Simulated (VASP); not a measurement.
# MnS with revPBE: from relaxation to properties, part 2 of 5

Aim: relax MnS, then compute properties on the relaxed cell. The start is a computed cell from the Materials Project.

VASP 6.6.1, plane waves and PAW; the level of theory is named at each step.

Still holding for the runs below: The cell holds one magnetic atom, so no antiferromagnetic order fits into it. The k-mesh is coarse for a metal.

So far, moment of the cell, from the last line of the log (μB): step 2 (relaxing cell and atoms (revPBE)) 4.67.

### 3. Density, ELF and potential (revPBE)

Level of this step: revPBE, spin-polarised from a ferromagnetic start (one magnetic atom a cell); plane waves and PAW (Mn_pv, S) (VASP).

A single point on the relaxed cell gives a clean self-consistent state, with density, ELF and potential written out.

Input file INCAR:

```
SYSTEM = MnS
PREC = Accurate
ENCUT = 400
EDIFF = 1E-06
NELM = 100
ISMEAR = 0
SIGMA = 0.05
LREAL = .FALSE.
ALGO = Normal
GGA = RE
ISPIN = 2
MAGMOM = 4 0
LMAXMIX = 4
LORBIT = 11
LWAVE = .FALSE.
LCHARG = .TRUE.
ISIF = 2
LELF = .TRUE.
LVHAR = .TRUE.
```

Input file POSCAR:

```
MnS
1.0
    0.0000000000      2.5857884300      2.5857884300
    2.5857884300      0.0000000000      2.5857884300
    2.5857884300      2.5857884300      0.0000000000
Mn S
1 1
Direct
    0.0000000000      0.0000000000      0.0000000000
    0.5000000000      0.5000000000      0.5000000000
```

Input file KPOINTS:

```
Automatic mesh
0
Gamma
8 8 8
0 0 0
```

The projector-augmented-wave data sets are Mn_pv and S (PBE family, release 64).

The relaxed cell was symmetrised before this step.

Launch:

```sh
mpirun -np 1 vasp_std
```

What it wrote:

```text
[banner, memory and clock lines left out]
running    1 mpi-ranks, on    1 nodes
 distrk:  each k-point on    1 cores,    1 groups
 distr:  one band on    1 cores,    1 groups

 POSCAR found type information on POSCAR MnS
 POSCAR found :  2 types and       2 ions
 [... a notice as in an earlier step ...]

 LDA part: xc-table for (Slater+PW92), standard interpolation
 POSCAR, INCAR and KPOINTS ok, starting setup
 FFT: planning ... GRIDC
 FFT: planning ... GRID_SOFT
 FFT: planning ... GRID
 WAVECAR not read
 entering main loop
       N       E                     dE             d eps       ncg     rms          rms(c)
DAV:   1     0.119829943992E+03    0.11983E+03   -0.94981E+03  1820   0.109E+03
DAV:   2    -0.929526481507E+01   -0.12913E+03   -0.12390E+03  1915   0.304E+02
DAV:   3    -0.145367793684E+02   -0.52415E+01   -0.52088E+01  2104   0.692E+01
DAV:   4    -0.146000963532E+02   -0.63317E-01   -0.63292E-01  2062   0.784E+00
DAV:   5    -0.146013571195E+02   -0.12608E-02   -0.12607E-02  2237   0.113E+00    0.120E+01
DAV:   6    -0.135678737073E+02    0.10335E+01   -0.83823E+00  1824   0.360E+01    0.112E+01
DAV:   7    -0.135363117066E+02    0.31562E-01   -0.86718E-01  1784   0.136E+01    0.649E+00
DAV:   8    -0.135440372895E+02   -0.77256E-02   -0.54286E-02  2048   0.237E+00    0.337E+00
DAV:   9    -0.135402061441E+02    0.38311E-02   -0.12996E-02  1929   0.142E+00    0.274E-01
DAV:  10    -0.135407992993E+02   -0.59316E-03   -0.26290E-03  2021   0.459E-01    0.129E-01
DAV:  11    -0.135408314287E+02   -0.32129E-04   -0.23312E-04  1918   0.155E-01    0.958E-02
DAV:  12    -0.135408698585E+02   -0.38430E-04   -0.65789E-05  1964   0.682E-02    0.720E-02
DAV:  13    -0.135408816436E+02   -0.11785E-04   -0.12263E-05  2049   0.324E-02    0.344E-02
DAV:  14    -0.135408835925E+02   -0.19489E-05   -0.14448E-05  1824   0.419E-02    0.102E-02
DAV:  15    -0.135408849658E+02   -0.13732E-05   -0.13497E-06  1687   0.103E-02    0.237E-03
DAV:  16    -0.135408850250E+02   -0.59217E-07   -0.42371E-08   975   0.183E-03
   1 F= -.13540885E+02 E0= -.13540528E+02  d E =-.713497E-03  mag=     4.6734
```

Wall time 22 s (1 MPI rank of Intel Xeon Platinum 8488C (Sapphire Rapids), shared host); peak memory 0.15 GiB.

Parts of OUTCAR (step 3):

```text
  LATTYP: Found a face centered cubic cell.
 ALAT       =     5.1715768600

 Subroutine GETGRP returns: Found 48 space group operations
 (whereof 48 operations were pure point group operations)

The static configuration has the point symmetry O_h .

 Found     29 irreducible k-points:

   k-points           NKPTS =     29   k-points in BZ     NKDIM =     29   number of bands    NBANDS=     15

   ENCUT  =  400.0 eV  29.40 Ry    5.42 a.u.   5.96  5.96  5.96*2*pi/ulx,y,z

   NELECT =      19.0000    total number of electrons

 E-fermi :   7.0474

 spin component 1
 k-point     1 :       0.0000    0.0000    0.0000
  band No.  band energies     occupation
    ...
      8       3.6444      1.00000
      9       3.6444      1.00000
     10       5.0617      1.00000
     11       5.0617      1.00000
     12       5.0617      1.00000
     13       8.8909      0.00000
     14      15.5825      0.00000
     15      15.5825      0.00000

 k-point     2 :       0.1250    0.0000    0.0000
  band No.  band energies     occupation
    ...
      8       3.6361      1.00000
      9       3.6361      1.00000
     10       4.5175      1.00000
     11       5.5750      1.00000
     12       5.5750      1.00000
     13       9.8081      0.00000
     14      14.4891      0.00000
     15      15.4526      0.00000

 k-point     3 :       0.2500    0.0000    0.0000
  band No.  band energies     occupation
    ...
      8       3.8150      1.00000
      9       3.8151      1.00000
     10       4.3209      1.00000
     11       6.4132      1.00000
     12       6.4132      1.00000
     13      10.6653      0.00000
     14      14.0194      0.00000
     15      14.1860      0.00000

 k-point     4 :       0.3750    0.0000    0.0000
  band No.  band energies     occupation
    ...
      6       2.1518      1.00000
      7       2.1518      1.00000
      8       4.0066      1.00000
      9       4.0066      1.00000
     10       4.4128      1.00000
     11       7.1168      0.02482
     12       7.1169      0.02481
     13      10.1752      0.00000
     14      12.8916      0.00000
     15      12.8916      0.00000

  Total       -0.0127739     -0.0127739     -0.0127739     -0.0000000      0.0000000     -0.0000000
  in kB       -0.5918696     -0.5918696     -0.5918696     -0.0000000      0.0000000     -0.0000000
  external PRESSURE =      -0.5918696 kB  Pullay stress =       0.0000000 kB

  energy-cutoff  :      400.00
  volume of cell :       34.58
      direct lattice vectors                 reciprocal lattice vectors
     0.000000000  2.585788430  2.585788430    -0.193364621  0.193364621  0.193364621
     2.585788430  0.000000000  2.585788430     0.193364621 -0.193364621  0.193364621
     2.585788430  2.585788430  0.000000000     0.193364621  0.193364621 -0.193364621

 POSITION                                       TOTAL-FORCE (eV/Angst)
 -----------------------------------------------------------------------------------
      0.00000      0.00000      0.00000         0.000000      0.000000      0.000000
      2.58579      2.58579      2.58579         0.000000      0.000000     -0.000000
 -----------------------------------------------------------------------------------
    total drift:                                0.000000     -0.000000     -0.000000

  FREE ENERGIE OF THE ION-ELECTRON SYSTEM (eV)
  ---------------------------------------------------
  free  energy   TOTEN  =       -13.5408850250 eV

  energy  without entropy=      -13.5401715278  energy(sigma->0) =      -13.54052828

 total charge
# of ion       s       p       d       tot
------------------------------------------
    1        0.215   6.168   4.931  11.314
    2        1.330   2.416   0.000   3.745
--------------------------------------------------
tot          1.544   8.584   4.931  15.059

[... 2 parts as in an earlier step ...]

[... 11 further parts left out ...]
```

Experiment finds antiferromagnetic order in this phase (below 150 K, arxiv:1108.4537), so this ferromagnetic run describes another state. With spin, VASP writes an ELF for each channel.

This step gave:

```yaml
scf_cycles: 16
irreducible_k_points: 29
symmetry_operations: 48
fermi_energy: 7.047 eV
pressure: -0.05919 GPa
```

Valence electrons inside each PAW sphere by angular momentum. Sphere charges, by row:

```tsv
atom	s (e)	p (e)	d (e)	tot (e)
Mn1	0.215	6.168	4.931	11.31
S2	1.33	2.416	0	3.745
```

Spin density in the ac plane of the cell as run, not the conventional one, at fractional y = 0.000, with atoms of Mn within 0.2 Å of it.

Values in e/Å³, 14 rows by 14 columns, each cell a mean:
```
5.4 4.8 2.5 0.6 0.2 0.1 0.0 0.0 0.0 0.0 0.1 0.3 1.2 3.2
2.7 3.0 2.0 0.6 0.2 0.1 0.0 0.0 0.0 0.0 0.0 0.1 0.4 1.2
0.8 1.1 0.9 0.4 0.2 0.1 0.0 0.0 0.0 0.0 0.0 0.0 0.1 0.3
0.2 0.2 0.2 0.2 0.1 0.1 0.0 0.0 0.0 0.0 0.0 0.0 0.0 0.1
0.1 0.1 0.1 0.1 0.1 0.0 0.0 0.0 0.0 0.0 0.0 0.0 0.0 0.0
0.0 0.0 0.0 0.0 0.0 0.0 0.0 0.0 0.0 0.0 0.0 0.0 0.0 0.0
0.0 0.0 0.0 0.0 0.0 0.0 0.0 0.0 0.0 0.0 0.0 0.0 0.0 0.0
0.0 0.0 0.0 0.0 0.0 0.0 0.0 0.0 0.0 0.0 0.0 0.0 0.0 0.0
0.0 0.0 0.0 0.0 0.0 0.0 0.0 0.0 0.0 0.0 0.1 0.1 0.1 0.1
0.1 0.1 0.0 0.0 0.0 0.0 0.0 0.0 0.0 0.1 0.1 0.2 0.2 0.2
0.3 0.2 0.1 0.0 0.0 0.0 0.0 0.0 0.0 0.1 0.2 0.4 0.6 0.6
1.7 0.7 0.2 0.1 0.0 0.0 0.0 0.0 0.0 0.1 0.2 0.9 2.0 2.5
4.3 2.3 0.7 0.2 0.1 0.0 0.0 0.0 0.0 0.1 0.2 1.1 3.0 4.8
6.4 4.3 1.7 0.3 0.1 0.0 0.0 0.0 0.0 0.1 0.2 0.8 2.7 5.4
```
Columns run along a (3.7 Å), rows up along c (3.7 Å). Atoms in or near the plane, at fractional coordinates: Mn at (0.00, 0.00).

Electrostatic potential energy in the ac plane of the cell as run, not the conventional one, at fractional y = 0.000, with atoms of Mn within 0.2 Å of it. With pseudopotentials it is smooth inside the atoms' cores, unlike the true potential.

Values in eV, 14 rows by 14 columns, each cell a mean:
```
-51 -51 -44 -28 -11  -2   1   2   2   0  -3 -17 -35 -47
-45 -46 -42 -29 -13  -3   0   2   2   1  -1  -6 -20 -35
-30 -34 -33 -25 -12  -3   0   2   2   2   1  -1  -6 -17
 -9 -15 -17 -13  -6  -2   0   2   2   2   2   1  -1  -3
 -2  -3  -4  -4  -2  -1   1   2   2   2   2   2   1   0
  1   0  -1  -1   0   1   1   2   2   2   2   2   2   2
  2   2   2   1   1   2   2   2   2   2   2   2   2   2
  2   2   2   2   2   2   2   2   1   1   0   0   0   1
  0   1   2   2   2   2   2   2   1  -1  -2  -3  -3  -2
 -5  -2   0   2   2   2   2   1   0  -2  -6 -12 -13 -11
-20  -9  -2   0   2   2   2   1  -1  -4 -13 -25 -29 -28
-39 -28 -13  -2   0   2   2   2  -1  -4 -17 -33 -42 -44
-49 -42 -28  -9  -2   1   2   2   0  -3 -15 -34 -46 -51
-51 -49 -39 -20  -5   0   2   2   1  -2  -9 -30 -45 -51
```
Columns run along a (3.7 Å; values clipped at the 3rd and 97th percentile), rows up along c (3.7 Å). Atoms in or near the plane, at fractional coordinates: Mn at (0.00, 0.00).

Valence density in the ac plane of the cell as run, not the conventional one, at fractional y = 0.000, with atoms of Mn within 0.2 Å of it. It is the smooth field of the valence electrons, not physical close to the nuclei.

Ten steps, logarithmic in the rise over the least value, from '0' (0 e/Å³) to '9' (16 e/Å³), each cell a mean:
```
99852000000368
88752000000136
56542000000013
12221000000000
00110000000000
00000000000000
00000000000000
00000000000000
00000000000000
10000000001222
31000000012455
75200000012578
97510000002689
99731000001589
```
Columns run along a (3.7 Å), rows up along c (3.7 Å). Atoms in or near the plane, at fractional coordinates: Mn at (0.00, 0.00).

The pressure is -0.06 GPa and the largest force 0.000 eV/Å.

(Continued in part 3 of 5.)

[Lines on the potential files, build, host, timing and source positions are cut from VASP's logs without a mark.]

[Logs are printed without paths, hosts, clocks, repeated set-up lines and the standing remarks that a program may print on its own settings, such as how far it seeks lower states.]

[Hosts, paths, dates, database ids (printed as entryN), source tags and the programs' standing remarks are cut or masked in the printed files.]

[A measured line is paired with the nearest computed mode of its activity, which favours agreement.]

[In band tables of VASP the shares of atoms and orbitals are scaled to a sum of 1 inside the atoms' spheres.]
